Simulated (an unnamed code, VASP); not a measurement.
**Cross-check of Mg2Ge between VASP and the unnamed code**

One calculation is typed for both programs; each brings its own data sets. How far apart do they land? The structure shown comes from an earlier run, which isn't shown and may have moved the atoms alone.

Method: plane waves, with VASP 6.6.1 beside it; LDA, in the unnamed code.

## (1) Starting point

Symmetry: Fm-3m, No. 225, cubic system. Conventional cell: a = 6.496 Å, b = 6.496 Å, c = 6.496 Å, α = 90.00°, β = 90.00°, γ = 90.00°. Nearest to Mg lie 4 Ge at 2.81 Å. Nearest to Ge lie 8 Mg at 2.81 Å. Farther neighbours are not listed.

As a file:

```cif
data_structure
_symmetry_space_group_name_H-M 'Fm-3m'
_symmetry_Int_Tables_number 225
_cell_length_a 6.4960
_cell_length_b 6.4960
_cell_length_c 6.4960
_cell_angle_alpha 90.000
_cell_angle_beta 90.000
_cell_angle_gamma 90.000
_cell_volume 274.11
loop_
_atom_site_label
_atom_site_type_symbol
_atom_site_symmetry_multiplicity
_atom_site_Wyckoff_symbol
_atom_site_fract_x
_atom_site_fract_y
_atom_site_fract_z
_atom_site_occupancy
Mg1 Mg 8 c 0.25000 0.25000 0.75000 1
Ge1 Ge 4 a 0.00000 0.00000 0.00000 1
```

## (2) the unnamed code: elastic constants, LDA

The unnamed code runs on its default PAW (the set named soft_2) files.

Elastic constants are differences of stresses under small strains, so they test the stress and the mesh.

The input, input.yaml:

```yaml
crystal:
  lattice:
    - [0.0, 3.2479818382, 3.2479818382]
    - [3.2479818382, 0.0, 3.2479818382]
    - [3.2479818382, 3.2479818382, 0.0]
  atoms:
    - { symbol: Mg, position: [0.75, 0.75, 0.75] }
    - { symbol: Mg, position: [0.25, 0.25, 0.25] }
    - { symbol: Ge, position: [0.0, 0.0, 0.0] }
kpoints:
  mp_grid: { grid: [8, 8, 8] }
hamiltonian:
  xc: lda
scf:
  occupations: { method: gaussian, width: 0.01 }
output:
  forces: true
  stress: true
  eigenvalues: true
elastic:
  mode: relaxed_ion
  stencil: two_point
```

The run is started by

```sh
> dft run input.yaml --threads 4 --pin off --max-ram 8192MiB --backend cpu --events-out ev --progress --plain --runs-dir out
```

Numbers of over 12 decimals in the logs are rounded to 6 here.

The program printed:

```text
Engine: dft, aarch64-unknown-linux-gnu
Pseudopotentials: kind: paw
Pseudopotential: Mg, paw, valence charge 10, recommended cutoff 420 eV (normal), Mg.paw
Pseudopotential: Ge, paw, valence charge 14, recommended cutoff 420 eV (normal), Ge.paw
Functional definition: SPW92
  exchange = slater_x
  correlation = pw_c
Crystal: 3 atoms, lattice volume = 68.528 Å³
Basis set: ecut = 420 eV, 1363 PW (Γ)
Bands: 21, of which v1, the nominal top of the filled ones, is band 17 counted from 1 (16 counted from 0)
Symmetry: 48 space group operations
Space group: Fm-3m (ITA 225), of the structure as read, at distance tolerance 4.1e-5 Å
k-points: 29 of 512
Non-local potential: Mg, projectors of the file, l = 0: 3, l = 1: 2, l = 2: 1
Non-local potential: Ge, projectors of the file, l = 0: 2, l = 1: 2, l = 2: 3, l = 3: 1
PAW form: soft (Blöchl's): semilocal exchange-correlation on the pseudo side does not see the compensation charge
PAW frozen core: Mg, regenerated for the run's functional, and the local potential with it (the file was generated under x = pbe(κ = 0.804, μ = 0.219515), c = pbe(β = 0.066725))
PAW frozen core: Ge, regenerated for the run's functional, and the local potential with it (the file was generated under x = pbe(κ = 0.804, μ = 0.219515), c = pbe(β = 0.066725))
PAW one-centre angular grid: Mg, 110 points (default); XC on 64 Gauss nodes
PAW one-centre angular grid: Ge, 590 points (default); XC on 64 Gauss nodes
Initial density: superposition of atomic densities (neutral atoms: chi_scale 0, normalization atom), corrected by the library's trained network
Initial wavefunctions: pseudopotential atomic-orbital guess
Functional: x = slater, c = lda
SCF iter   1: F=—  HF=-8019.773008 eV  |F-HF|=—  |Δ(HF+E_count)|=         —  Δρ=6.85e-3  dr2=2.53e-2  ethr=1.77e-3  ⟨swp⟩=6.0  Hψ=2744  notcnv=0
preconditioner: auto → none  [insulator: Δε(μ)=0.120 eV  Ē_g=7.130 eV  σ=0.010 eV  W_gap=1.00  n_scr=14 (ndim 8)  ℏωp=12.7 eV  f_vac=0.044  D(μ)=0.00/eV (n_scr^D=0)  ε∞_Penn≈4.2]
SCF iter   2: F=—  HF=-8019.761075 eV  |F-HF|=—  |Δ(HF+E_count)|=   1.19e-2  Δρ=2.68e-3  dr2=2.93e-3  ethr=7.44e-5  ⟨swp⟩=3.0  Hψ=1455  notcnv=0
SCF iter   3: F=—  HF=-8019.760406 eV  |F-HF|=—  |Δ(HF+E_count)|=   6.69e-4  Δρ=8.45e-4  dr2=4.35e-4  ethr=8.62e-6  ⟨swp⟩=2.1  Hψ=1177  notcnv=0
SCF iter   4: F=—  HF=-8019.760267 eV  |F-HF|=—  |Δ(HF+E_count)|=   1.39e-4  Δρ=1.96e-4  dr2=2.15e-5  ethr=1.28e-6  ⟨swp⟩=2.0  Hψ=982  notcnv=0
SCF iter   5: F=—  HF=-8019.760260 eV  |F-HF|=—  |Δ(HF+E_count)|=   6.92e-6  Δρ=2.91e-5  dr2=2.60e-7  ethr=6.33e-8  ⟨swp⟩=2.0  Hψ=868  notcnv=0
SCF iter   6: F=—  HF=-8019.760262 eV  |F-HF|=—  |Δ(HF+E_count)|=   2.10e-6  Δρ=5.85e-6  dr2=1.39e-8  ethr=7.65e-10  ⟨swp⟩=2.0  Hψ=841  notcnv=0
SCF iter   7: F=—  HF=-8019.760262 eV  |F-HF|=—  |Δ(HF+E_count)|=   3.58e-9  Δρ=1.10e-6  dr2=3.87e-10  ethr=4.08e-11  ⟨swp⟩=2.0  Hψ=1006  notcnv=0
SCF iter   8: F=—  HF=-8019.760262 eV  |F-HF|=—  |Δ(HF+E_count)|=  3.60e-10  Δρ=1.31e-7  dr2=3.90e-12  ethr=1.14e-12  ⟨swp⟩=2.0  Hψ=1102  notcnv=0
SCF iter   9: F=-8019.760262 eV  HF=-8019.760262 eV  |F-HF|=0.00e0  |Δ(HF+E_count)|=    0.00e0  Δρ=6.99e-9  dr2=2.28e-14  ethr=1.00e-12  ⟨swp⟩=3.4  Hψ=2563  notcnv=0
SCF 1 converged in 9 iterations: F = -8019.760262 eV  dr2 = 2.28e-14
  greatest PAW one-centre occupation: 1.000 electrons in one spin orbital (limit 2), on the Mg atom at site 1 (counted from 0), in its partial waves of l = 0
Crystal: 3 atoms, lattice volume = 68.391 Å³
Symmetry: 16 space group operations
k-points: 59 of 512
Initial density: handed on by an earlier stage of this run
Initial wavefunctions: those handed on with the density
iter 1 solved again at ethr=1.86e-8 eV; its pass at ethr=3.10e-3 eV (dr2=6.32e-6 eV) is discarded
SCF iter   1: F=—  HF=-8019.764058 eV  |F-HF|=—  |Δ(HF+E_count)|=         —  Δρ=7.74e-5  dr2=5.74e-6  ethr=1.86e-8  ⟨swp⟩=3.0  Hψ=6783  notcnv=0
preconditioner: auto → none  [insulator: Δε(μ)=0.172 eV  Ē_g=7.165 eV  σ=0.010 eV  W_gap=1.00  n_scr=14 (ndim 8)  ℏωp=12.7 eV  f_vac=0.031  D(μ)=0.00/eV (n_scr^D=0)  ε∞_Penn≈4.1]
SCF iter   2: F=—  HF=-8019.764058 eV  |F-HF|=—  |Δ(HF+E_count)|=   3.49e-7  Δρ=3.64e-5  dr2=9.52e-7  ethr=1.69e-8  ⟨swp⟩=1.2  Hψ=1260  notcnv=0
SCF iter   3: F=—  HF=-8019.764057 eV  |F-HF|=—  |Δ(HF+E_count)|=   1.21e-6  Δρ=5.53e-6  dr2=2.61e-8  ethr=2.80e-9  ⟨swp⟩=1.4  Hψ=1281  notcnv=0
SCF iter   4: F=—  HF=-8019.764057 eV  |F-HF|=—  |Δ(HF+E_count)|=   4.05e-9  Δρ=1.11e-6  dr2=4.50e-10  ethr=7.68e-11  ⟨swp⟩=2.0  Hψ=1766  notcnv=0
SCF iter   5: F=—  HF=-8019.764057 eV  |F-HF|=—  |Δ(HF+E_count)|=  7.09e-11  Δρ=1.72e-7  dr2=1.21e-11  ethr=1.32e-12  ⟨swp⟩=2.0  Hψ=1768  notcnv=0
SCF iter   6: F=—  HF=-8019.764057 eV  |F-HF|=—  |Δ(HF+E_count)|=    0.00e0  Δρ=1.68e-8  dr2=1.19e-13  ethr=3.57e-14 (applied; sched 1.00e-12)  ⟨swp⟩=2.5  Hψ=1818  notcnv=0
[...]
SCF 6 converged in 4 iterations: F = -8019.760233 eV  dr2 = 3.14e-14
relax step   3: F+E_penalty+E_count = -8019.76023293 eV  Δ(F+E_penalty+E_count) = -7.542e-9 eV  max|allowed force component| = 3.036e-8 eV/Å  Δτ_max = 0.0000 Å  (4 SCF iters, accepted)
[...]
relax step   1: F+E_penalty+E_count = -8019.76023284 eV  Δ(F+E_penalty+E_count) = +0.000e0 eV  max|allowed force component| = 6.331e-4 eV/Å  Δτ_max = 0.0000 Å  (9 SCF iters, accepted)
[...]
relax step   2: F+E_penalty+E_count = -8019.76023292 eV  Δ(F+E_penalty+E_count) = -7.877e-8 eV  max|allowed force component| = 1.871e-4 eV/Å  Δτ_max = 0.0002 Å  (6 SCF iters, accepted)
[...]
relax step   3: F+E_penalty+E_count = -8019.76023293 eV  Δ(F+E_penalty+E_count) = -7.535e-9 eV  max|allowed force component| = 3.688e-8 eV/Å  Δτ_max = 0.0000 Å  (4 SCF iters, accepted)
iter 1 solved again at ethr=1.00e-12 eV; its pass at ethr=3.10e-3 eV (dr2=2.39e-14 eV) is discarded
SCF iter   1: F=—  HF=-8019.760233 eV  |F-HF|=—  |Δ(HF+E_count)|=         —  Δρ=9.29e-9  dr2=3.13e-14  ethr=1.00e-12  ⟨swp⟩=1.0  Hψ=8753  notcnv=0
SCF iter   2: F=-8019.760233 eV  HF=-8019.760233 eV  |F-HF|=9.09e-13  |Δ(HF+E_count)|=  1.82e-12  Δρ=4.35e-9  dr2=4.85e-15  ethr=1.00e-12  ⟨swp⟩=5.0  Hψ=7249  notcnv=0
SCF 11 converged in 2 iterations: F = -8019.760233 eV  dr2 = 4.85e-15
SCF converged after 9 iterations
Free energy (F): -8019.760262 eV
Harris-Foulkes:  -8019.760262 eV  (|F-HF|=0.00e0)
Internal energy: -8019.760262 eV  (E = F + TS)
E sigma→0 (E₀):  -8019.760262 eV
Fermi energy:    6.287993 eV
--- Per-component energies (eV) ---
  E_band       = -876.176116
  E_kinetic    = 263.084626
  E_local      = -5823.213009  (includes V_loc(G=0)·N_el)
  E_nonlocal   = 613.833709
  E_hartree    = 2292.432492
  E_xc         = -132.258160
  E_vxc        = -139.296837  (∫ρ·V_xc dr)
  E_paw        = -2484.211547  (= ΣΔE_a)
  E_vpaw       = -375.449827  (= ΣTr[D̂ρ^β])
  E_aug_tail   = 0.000244  (compensation charges beyond the density's cutoff)
  E_ewald      = -2751.637901
  E_core_change = 2.209285  (= ΣΔE_core)
  E_smearing   = -0.000000  (= −TS)
  E_closure    = -0.000000  (closes the sum)
  Σ components = -8019.760262   (vs F -8019.760262, Δ=0.00e0)
--- Forces (eV/Å), atoms counted from 1 ---
  atom   1  Mg    -0.00000000     0.00000000    -0.00000000
  atom   2  Mg    -0.00000000     0.00000000    -0.00000000
  atom   3  Ge    -0.00000000     0.00000000    -0.00000000
  max |Σ_I F_I| component: 1.76e-16 eV/Å
--- Stress (GPa, compression-positive) ---
       -4.529892       0.000000       0.000000
       -0.000000      -4.529892      -0.000000
       -0.000000       0.000000      -4.529892
  P = ⅓ Tr σ = -4.5299 GPa (-45.299 kbar)
--- Band table (eV; the first three rows and the last of 29) ---
  k-point 0: bands = [... 13 lower, -3.3679, 6.1961, 6.1961, 6.1961, 6.8049, 8.8927, 8.8927, 8.8927]
  k-point 1: bands = [... 13 lower, -3.2469, 4.8108, 6.0434, 6.0434, 7.5156, 9.1585, 9.1585, 9.2390]
  k-point 2: bands = [... 13 lower, -2.9110, 3.2382, 5.7643, 5.7643, 7.2872, 9.3396, 9.3396, 10.6312]
  k-point 28: bands = [... 13 lower, -1.7993, 2.6155, 2.6155, 3.6267, 8.9345, 9.7159, 9.7301, 9.7301]
--- Elastic constants: 2 strain directions × 2 members + reference (group order 48) ---
  dense FFT box of the reference and of every strained cell: 32×32×32
  strains applied: 11, 23; error gains: componentwise 1.00 (the most a stress slope's error grows in a printed constant), spectral 1.73 (1 for all six strains in a standard setting)
  C = ∂σ_k/∂η_j (tension-positive GPa; Voigt order 11 22 33 23 13 12):
        91.240      8.928      8.928     -0.000      0.000      0.000
         8.928     91.240      8.928      0.000     -0.000      0.000
         8.928      8.928     91.240      0.000     -0.000     -0.000
         0.000      0.000      0.000     35.180     -0.000      0.000
        -0.000     -0.000      0.000      0.000     35.180      0.000
        -0.000      0.000     -0.000     -0.000     -0.000     35.180
  reference stress σ⁰ (GPa):      4.530      4.530      4.530     -0.000      0.000     -0.000
  C* (energy form; C + prestress term) asymmetry max|C*_kj − C*_jk| = 3.553e-15 GPa — a small one proves nothing (zero by symmetry where the batch's group is 432, −43m or m−3m); a large one is finite-difference/SCF noise where every solve meets its electron count
  moduli (Voigt/Reuss/Hill, GPa): K = 36.37/36.37/36.37   G = 37.57/37.35/37.46   E = 83.66   ν = 0.117
  mechanically stable: yes (min eigenvalue of sym C = 35.18 GPa)
  the stresses are not corrected for the forces that the relaxations left standing (`elastic.f_tol`)
  strain η (Voigt 11):  stress-route row diagonal C_11 = 91.24 GPa, energy-path curvature d²(F+E_count+ΔE)/dδ²/Ω₀ = 91.35 GPa
         δ    σ_11 (GPa)             F (eV)   n_scf  n_hpsi   n_pw
    -2.000e-3       4.3465       -8019.7640572       7   19571   1363   relax 0 steps, max|allowed force component| 5.67e-17 eV/Å
     2.000e-3       4.7114       -8019.7563084       5   15323   1363   relax 0 steps, max|allowed force component| 5.44e-17 eV/Å
  strain η (Voigt 23):  stress-route row diagonal C_44 = 35.18 GPa, energy-path curvature d²(F+E_count+ΔE)/dδ²/Ω₀ = 33.01 GPa
         δ    σ_23 (GPa)             F (eV)   n_scf  n_hpsi   n_pw
    -2.000e-3      -0.0704       -8019.7602329       2   17408   1363   relax 3 steps, max|allowed force component| 3.04e-8 eV/Å
     2.000e-3       0.0704       -8019.7602329       2   17408   1363   relax 3 steps, max|allowed force component| 3.69e-8 eV/Å
```

The job ended after 16 s (4 threads of Arm Neoverse V1, shared host; peak memory 0.44 GiB).

In the SCF lines HF is the Harris–Foulkes energy and dr2 the Hartree energy of the density residual, in eV; the loop may stop once dr2 is under the threshold and the program's other checks hold. Hψ counts applications of the Hamiltonian.

[end of part 1 of 2]

[Lines on the potential files, build, host, timing and source positions are cut from VASP's logs without a mark.]

[Logs are printed without paths, hosts, clocks, repeated set-up lines and the standing remarks that a program may print on its own settings, such as how far it seeks lower states.]

[Hosts, paths, dates, database ids (printed as entryN), source tags and the programs' standing remarks are cut or masked in the printed files.]

[VASP runs that did not converge can be left out without a line of their own.]
